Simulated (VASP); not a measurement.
# ZrPbO3 (Pm-3m) in VASP: single point with r2SCAN

Aim: the single point of ZrPbO3 with r2SCAN.

Program: VASP 6.6.1. These are calculated values, not measurements. Logs are shortened: lines on timing, memory, paths and dates and some standing lists are left out, and cuts for length are marked.

## (1) The cell of the first run

The structure is cubic, space group Pm-3m (No. 221). Conventional cell: a = 4.141 Å, b = 4.141 Å, c = 4.141 Å, α = 90.00°, β = 90.00°, γ = 90.00°. Zr (site symmetry m-3m) has 6 O at 2.07 Å within 2.7 Å. Within 3.9 Å of Pb (site symmetry m-3m) lie 12 O at 2.93 Å and 8 Zr at 3.59 Å. Within 2.7 Å of O (site symmetry 4/mmm) lie 2 Zr at 2.07 Å.

## (2) Single point, r2SCAN

The input, POSCAR:

```
ZrPbO3
1.0
    4.1411716773      0.0000000000      0.0000000000
    0.0000000000      4.1411716773      0.0000000000
    0.0000000000      0.0000000000      4.1411716773
Zr Pb O
1 1 3
Direct
    0.0000000000      0.0000000000      0.0000000000
    0.5000000000      0.5000000000      0.5000000000
    0.5000000000      0.0000000000      0.0000000000
    0.0000000000      0.0000000000      0.5000000000
    0.0000000000      0.5000000000      0.0000000000
```

The input, INCAR.step1:

```
SYSTEM = ZrPbO3
PREC = Accurate
ENCUT = 660
ISMEAR = 0
SIGMA = 0.02
LREAL = .FALSE.
LASPH = .TRUE.
NELM = 120
NBANDS = 30
GGA = PE
ALGO = Normal
EDIFF = 1E-5
LWAVE = .TRUE.
LCHARG = .FALSE.
GGA_COMPAT = .FALSE.
```

The input, INCAR.step2:

```
SYSTEM = ZrPbO3
PREC = Accurate
ENCUT = 660
EDIFF = 1E-6
ISMEAR = 0
SIGMA = 0.02
LREAL = .FALSE.
LASPH = .TRUE.
NELM = 120
ALGO = Normal
ISIF = 2
LWAVE = .FALSE.
LCHARG = .FALSE.
METAGGA = R2SCAN
LMIXTAU = .TRUE.
NBANDS = 30
ISTART = 1
GGA_COMPAT = .FALSE.
```

The input, KPOINTS:

```
Automatic mesh
0
G
  6 6 6
  0 0 0
```

Potentials or basis: VASP PAW PBE potentials, release 64 (Zr_sv, Pb_d, O).

Started as:

```sh
cat potpaw_PBE.64/Zr_sv/POTCAR potpaw_PBE.64/Pb_d/POTCAR potpaw_PBE.64/O/POTCAR > POTCAR
cp INCAR.step1 INCAR
mpirun -np 1 vasp_std > vasp.out
cp INCAR.step2 INCAR
mpirun -np 1 vasp_std > vasp.out
```

OUTCAR:

```text
SYSTEM = ZrPbO3
   PREC = Accurate
   ENCUT = 660
   EDIFF = 1E-6
   ISMEAR = 0
   LREAL = .FALSE.
   LASPH = .TRUE.
   NELM = 120
   ISIF = 2
   METAGGA = R2SCAN
   ISTART = 1

 ion  position               nearest neighbor table
   1  0.000  0.000  0.000-   3 2.07   4 2.07   5 2.07   4 2.07   5 2.07   3 2.07   2 3.59   2 3.59
                             2 3.59   2 3.59   2 3.59   2 3.59   2 3.59   2 3.59
   2  0.500  0.500  0.500-   3 2.93   4 2.93   5 2.93   3 2.93   5 2.93   3 2.93   4 2.93   3 2.93
                             4 2.93   5 2.93   5 2.93   4 2.93   1 3.59   1 3.59   1 3.59   1 3.59
   3  0.500  0.000  0.000-   1 2.07   1 2.07   2 2.93   2 2.93   2 2.93   2 2.93
   4  0.000  0.000  0.500-   1 2.07   1 2.07   2 2.93   2 2.93   2 2.93   2 2.93
   5  0.000  0.500  0.000-   1 2.07   1 2.07   2 2.93   2 2.93   2 2.93   2 2.93

  LATTYP: Found a simple cubic cell.
 ALAT       =     4.1411716773

  Lattice vectors:

 A1 = (   4.1411716773,   0.0000000000,   0.0000000000)
 A2 = (   0.0000000000,   4.1411716773,   0.0000000000)
 A3 = (   0.0000000000,   0.0000000000,   4.1411716773)

Analysis of symmetry for initial positions (statically):
=====================================================================
 Subroutine PRICEL returns:
 Original cell was already a primitive cell.

 Routine SETGRP: Setting up the symmetry group for a
 simple cubic supercell.

 Subroutine GETGRP returns: Found 48 space group operations
 (whereof 48 operations were pure point group operations)
 out of a pool of 48 trial point group operations.

The static configuration has the point symmetry O_h .

Analysis of symmetry for dynamics (positions and initial velocities):
=====================================================================
 Subroutine PRICEL returns:
 Original cell was already a primitive cell.

 Routine SETGRP: Setting up the symmetry group for a
 simple cubic supercell.

 Subroutine GETGRP returns: Found 48 space group operations
 (whereof 48 operations were pure point group operations)
 out of a pool of 48 trial point group operations.

The dynamic configuration has the point symmetry O_h .

 Subroutine INISYM returns: Found 48 space group operations
 (whereof 48 operations are pure point group operations),
 and found     1 'primitive' translations

----------------------------------------------------------------------------------------

                                     Primitive cell

  volume of cell :      71.0182

  direct lattice vectors                    reciprocal lattice vectors
     4.141171677  0.000000000  0.000000000     0.241477552  0.000000000  0.000000000
     0.000000000  4.141171677  0.000000000     0.000000000  0.241477552  0.000000000
     0.000000000  0.000000000  4.141171677     0.000000000  0.000000000  0.241477552

  length of vectors
     4.141171677  4.141171677  4.141171677     0.241477552  0.241477552  0.241477552

  position of ions in fractional coordinates (direct lattice)
     0.000000000  0.000000000  0.000000000
     0.500000000  0.500000000  0.500000000
     0.500000000  0.000000000  0.000000000
     0.000000000  0.000000000  0.500000000
     0.000000000  0.500000000  0.000000000

  ion indices of the primitive-cell ions
   primitive index   ion index
                 1           1
                 2           2
                 3           3
                 4           4
                 5           5

----------------------------------------------------------------------------------------

 KPOINTS: Automatic mesh

Automatic generation of k-mesh.
 Grid dimensions read from file:
 generate k-points for:    6    6    6

 Generating k-lattice:

  Cartesian coordinates                     Fractional coordinates (reciprocal lattice)
     0.040246259  0.000000000  0.000000000     0.166666667  0.000000000  0.000000000
     0.000000000  0.040246259  0.000000000     0.000000000  0.166666667  0.000000000
     0.000000000  0.000000000  0.040246259     0.000000000  0.000000000  0.166666667

  Length of vectors
     0.040246259  0.040246259  0.040246259

  Shift w.r.t. Gamma in fractional coordinates (k-lattice)
     0.000000000  0.000000000  0.000000000

 Subroutine IBZKPT returns following result:
 ===========================================

 Found     20 irreducible k-points:

 Following reciprocal coordinates:
            Coordinates               Weight
  0.000000  0.000000  0.000000      1.000000
  0.166667  0.000000  0.000000      6.000000
  0.333333  0.000000  0.000000      6.000000
  0.500000  0.000000  0.000000      3.000000
  0.166667  0.166667  0.000000     12.000000
  0.333333  0.166667  0.000000     24.000000
[... 12 lines left out ...]
  0.500000  0.500000  0.333333      6.000000
  0.500000  0.500000  0.500000      1.000000
   k-points           NKPTS =     20   k-points in BZ     NKDIM =     20   number of bands    NBANDS=     30
   number of dos      NEDOS =    301   number of ions     NIONS =      5
   total plane-waves  NPLWV =  46656
   dimension x,y,z NGX =    36 NGY =   36 NGZ =   36
   dimension x,y,z NGXF=    72 NGYF=   72 NGZF=   72
   ions per type =               1   1   3
   NGX,Y,Z   is equivalent  to a cutoff of  14.45, 14.45, 14.45 a.u.
   NGXF,Y,Z  is equivalent  to a cutoff of  28.90, 28.90, 28.90 a.u.
 SYSTEM =  ZrPbO3
   PREC   = accura    normal or accurate (medium, high low for compatibility)
   ISTART =      1    job   : 0-new  1-cont  2-samecut
   ICHARG =      0    charge: 1-file 2-atom 10-const
   ISPIN  =      1    spin polarized calculation?
   LNONCOLLINEAR =      F non collinear calculations
   LSORBIT =      F    spin-orbit coupling
   LASPH  =      T    aspherical Exc in radial PAW
   ENCUT  =  660.0 eV  48.51 Ry    6.96 a.u.   8.67  8.67  8.67*2*pi/ulx,y,z
   NELM   =    120;   NELMIN=  2; NELMDL=  0     # of ELM steps
   EDIFF  = 0.1E-05   stopping-criterion for ELM
   LREAL  =      F    real-space projection
   EDIFFG = 0.1E-04   stopping-criterion for IOM
   NSW    =      0    number of steps for IOM
   IBRION =     -1    ionic relax: 0-MD 1-quasi-New 2-CG
   NFREE  =      0    steps in history (QN), initial steepest desc. (CG)
   ISIF   =      2    stress and relaxation
   ISYM   =      2    0-nonsym 1-usesym 2-fastsym
   POTIM  = 0.5000    time-step for ionic-motion
   TEBEG  =    0.0;   TEEND  =   0.0 temperature during run
   PSTRESS=    0.0 pullay stress
   NELECT =      44.0000    total number of electrons
   NUPDOWN=      -1.0000    fix difference up-down
   EMIN   =  10.00;   EMAX   =-10.00  energy-range for DOS
   EFERMI =   0.00;   METHOD = LEGACY
   ISMEAR =     0;   SIGMA  =   0.02  broadening in eV -4-tet -1-fermi 0-gaus
   EFERMI_NEDOS =   21; number of points for ismear=-14 and -15
   IALGO  =     38    algorithm
   IMIX   =      4    mixing-type and parameters
     AMIX     =   0.40;   BMIX     =  1.00
     AMIX_MAG =   1.60;   BMIX_MAG =  1.00
  volume/ion in A,a.u.               =      14.20        95.85
  Fermi-wavevector in a.u.,A,eV,Ry     =   1.395626  2.637351 26.501059  1.947773
  Thomas-Fermi vector in A             =   2.519060
   LORBIT       =      0    0 simple, 1 ext, 2 COOP (PROOUT), +10 PAW based schemes
   METAGGA = R2SCAN    functional components
   LHFCALC =     F    Hartree Fock is set to
   AEXX    =    0.0000 exact exchange contribution
   IVDW    =     0    specifies the selected vdW correction
   LEPSILON=     F    determine dielectric tensor
   LRPA    =     F    only Hartree local field effects (RPA)
 non-spin polarized calculation
 Gauss-broadening in eV      SIGMA  =   0.02
  energy-cutoff  :      660.00
  volume of cell :       71.02
 maximum number of plane-waves:      2800
 NGX is ok and might be reduce to    36
   NGX = 17   NGY = 17   NGZ = 17

 number of electron      43.9999992 magnetization

 Free energy of the ion-electron system (eV)
  ---------------------------------------------------
  ext. energy  EPLUGINS =         0.00000000
  ---------------------------------------------------
  free energy    TOTEN  =      -110.36562284 eV

  energy without entropy =     -110.36562284  energy(sigma->0) =     -110.36562284

 E-fermi :   5.4757     XC(G=0): -11.6535

 val. band max:        5.2554895370   @ k =   0.5000   0.5000   0.0000
 cond. band min:       8.1450120905   @ k =   0.5000   0.0000   0.0000
 fundamental gap:      2.8895225535
 Fermi energy:         5.4757435122

 k-point     1 :       0.0000    0.0000    0.0000
  band No.  band energies     occupation
      1     -43.1008      2.00000
      2     -20.5778      2.00000
      3     -20.5778      2.00000
      4     -20.5778      2.00000
      5     -12.5185      2.00000
      6     -12.0951      2.00000
[... 22 lines left out ...]
     29      13.4720      0.00000
     30      13.4720      0.00000

 k-point     2 :       0.1667    0.0000    0.0000
  band No.  band energies     occupation
      1     -43.0997      2.00000
      2     -20.6681      2.00000
      3     -20.5760      2.00000
      4     -20.5760      2.00000
      5     -12.4136      2.00000
      6     -12.0664      2.00000
[... 22 lines left out ...]
     29      13.5075      0.00000
     30      14.3974      0.00000

 k-point     3 :       0.3333    0.0000    0.0000
  band No.  band energies     occupation
      1     -43.0973      2.00000
      2     -20.8382      2.00000
      3     -20.5724      2.00000
      4     -20.5724      2.00000
      5     -12.3023      2.00000
      6     -12.0038      2.00000
[... 22 lines left out ...]
     29      13.5592      0.00000
     30      15.7616      0.00000

 k-point     4 :       0.5000    0.0000    0.0000
  band No.  band energies     occupation
      1     -43.0962      2.00000
      2     -20.9186      2.00000
      3     -20.5706      2.00000
      4     -20.5706      2.00000
      5     -12.2627      2.00000
      6     -11.9690      2.00000
[... 484 lines left out ...]
     29      16.9583      0.00000
     30      17.8630      0.00000

 k-point    19 :       0.5000    0.5000    0.3333
  band No.  band energies     occupation
      1     -43.0882      2.00000
      2     -20.9013      2.00000
      3     -20.9013      2.00000
      4     -20.8198      2.00000
      5     -11.5443      2.00000
      6     -11.3153      2.00000
[... 22 lines left out ...]
     29      16.7466      0.00000
     30      17.7916      0.00000

 k-point    20 :       0.5000    0.5000    0.5000
  band No.  band energies     occupation
      1     -43.0870      2.00000
      2     -20.8994      2.00000
      3     -20.8994      2.00000
      4     -20.8994      2.00000
      5     -11.3682      2.00000
      6     -11.3682      2.00000
[... 22 lines left out ...]
     29      16.7333      0.00000
     30      16.7333      0.00000

------------------------ aborting loop because EDIFF is reached ----------------------------------------

  FORCE on cell =-STRESS in cart. coord.  units (eV):
  Direction    XX          YY          ZZ          XY          YZ          ZX
  --------------------------------------------------------------------------------------
  -------------------------------------------------------------------------------------
  Total        1.0786406      1.0786406      1.0786406      0.0000000     -0.0000000      0.0000000
  in kB       24.3342315     24.3342315     24.3342315      0.0000000     -0.0000000      0.0000000
  external PRESSURE =      24.3342315 kB  Pullay stress =       0.0000000 kB

 VOLUME and BASIS-vectors are now :
 -----------------------------------------------------------------------------
  energy-cutoff  :      660.00
  volume of cell :       71.02
      direct lattice vectors                 reciprocal lattice vectors
     4.141171677  0.000000000  0.000000000     0.241477552  0.000000000  0.000000000
     0.000000000  4.141171677  0.000000000     0.000000000  0.241477552  0.000000000
     0.000000000  0.000000000  4.141171677     0.000000000  0.000000000  0.241477552

 POSITION                                       TOTAL-FORCE (eV/Angst)
 -----------------------------------------------------------------------------------
      0.00000      0.00000      0.00000         0.000000      0.000000      0.000000
      2.07059      2.07059      2.07059         0.000000      0.000000      0.000000
      2.07059      0.00000      0.00000         0.000000      0.000000      0.000000
      0.00000      0.00000      2.07059         0.000000      0.000000      0.000000
      0.00000      2.07059      0.00000         0.000000      0.000000      0.000000
 -----------------------------------------------------------------------------------
    total drift:                                0.000000      0.000000     -0.000000

  FREE ENERGIE OF THE ION-ELECTRON SYSTEM (eV)
  ---------------------------------------------------
  free  energy   TOTEN  =      -110.3656228386 eV

  energy  without entropy=     -110.3656228386  energy(sigma->0) =     -110.36562284
```

Run time: 6.5 min. Hardware: 1 thread of Intel Xeon 8259CL, shared host; peak memory 0.25 GiB.

Results:

```
Free energy            : -110.3656 eV
Pressure               : 2.4 GPa
Band gap on the k mesh : 2.89 eV
```

Caveat: the PAW data sets were made with another functional, which shifts forces and pressure a little; spin-orbit coupling is left out, which moves the levels of the heavy elements. A k mesh can miss the band edges.
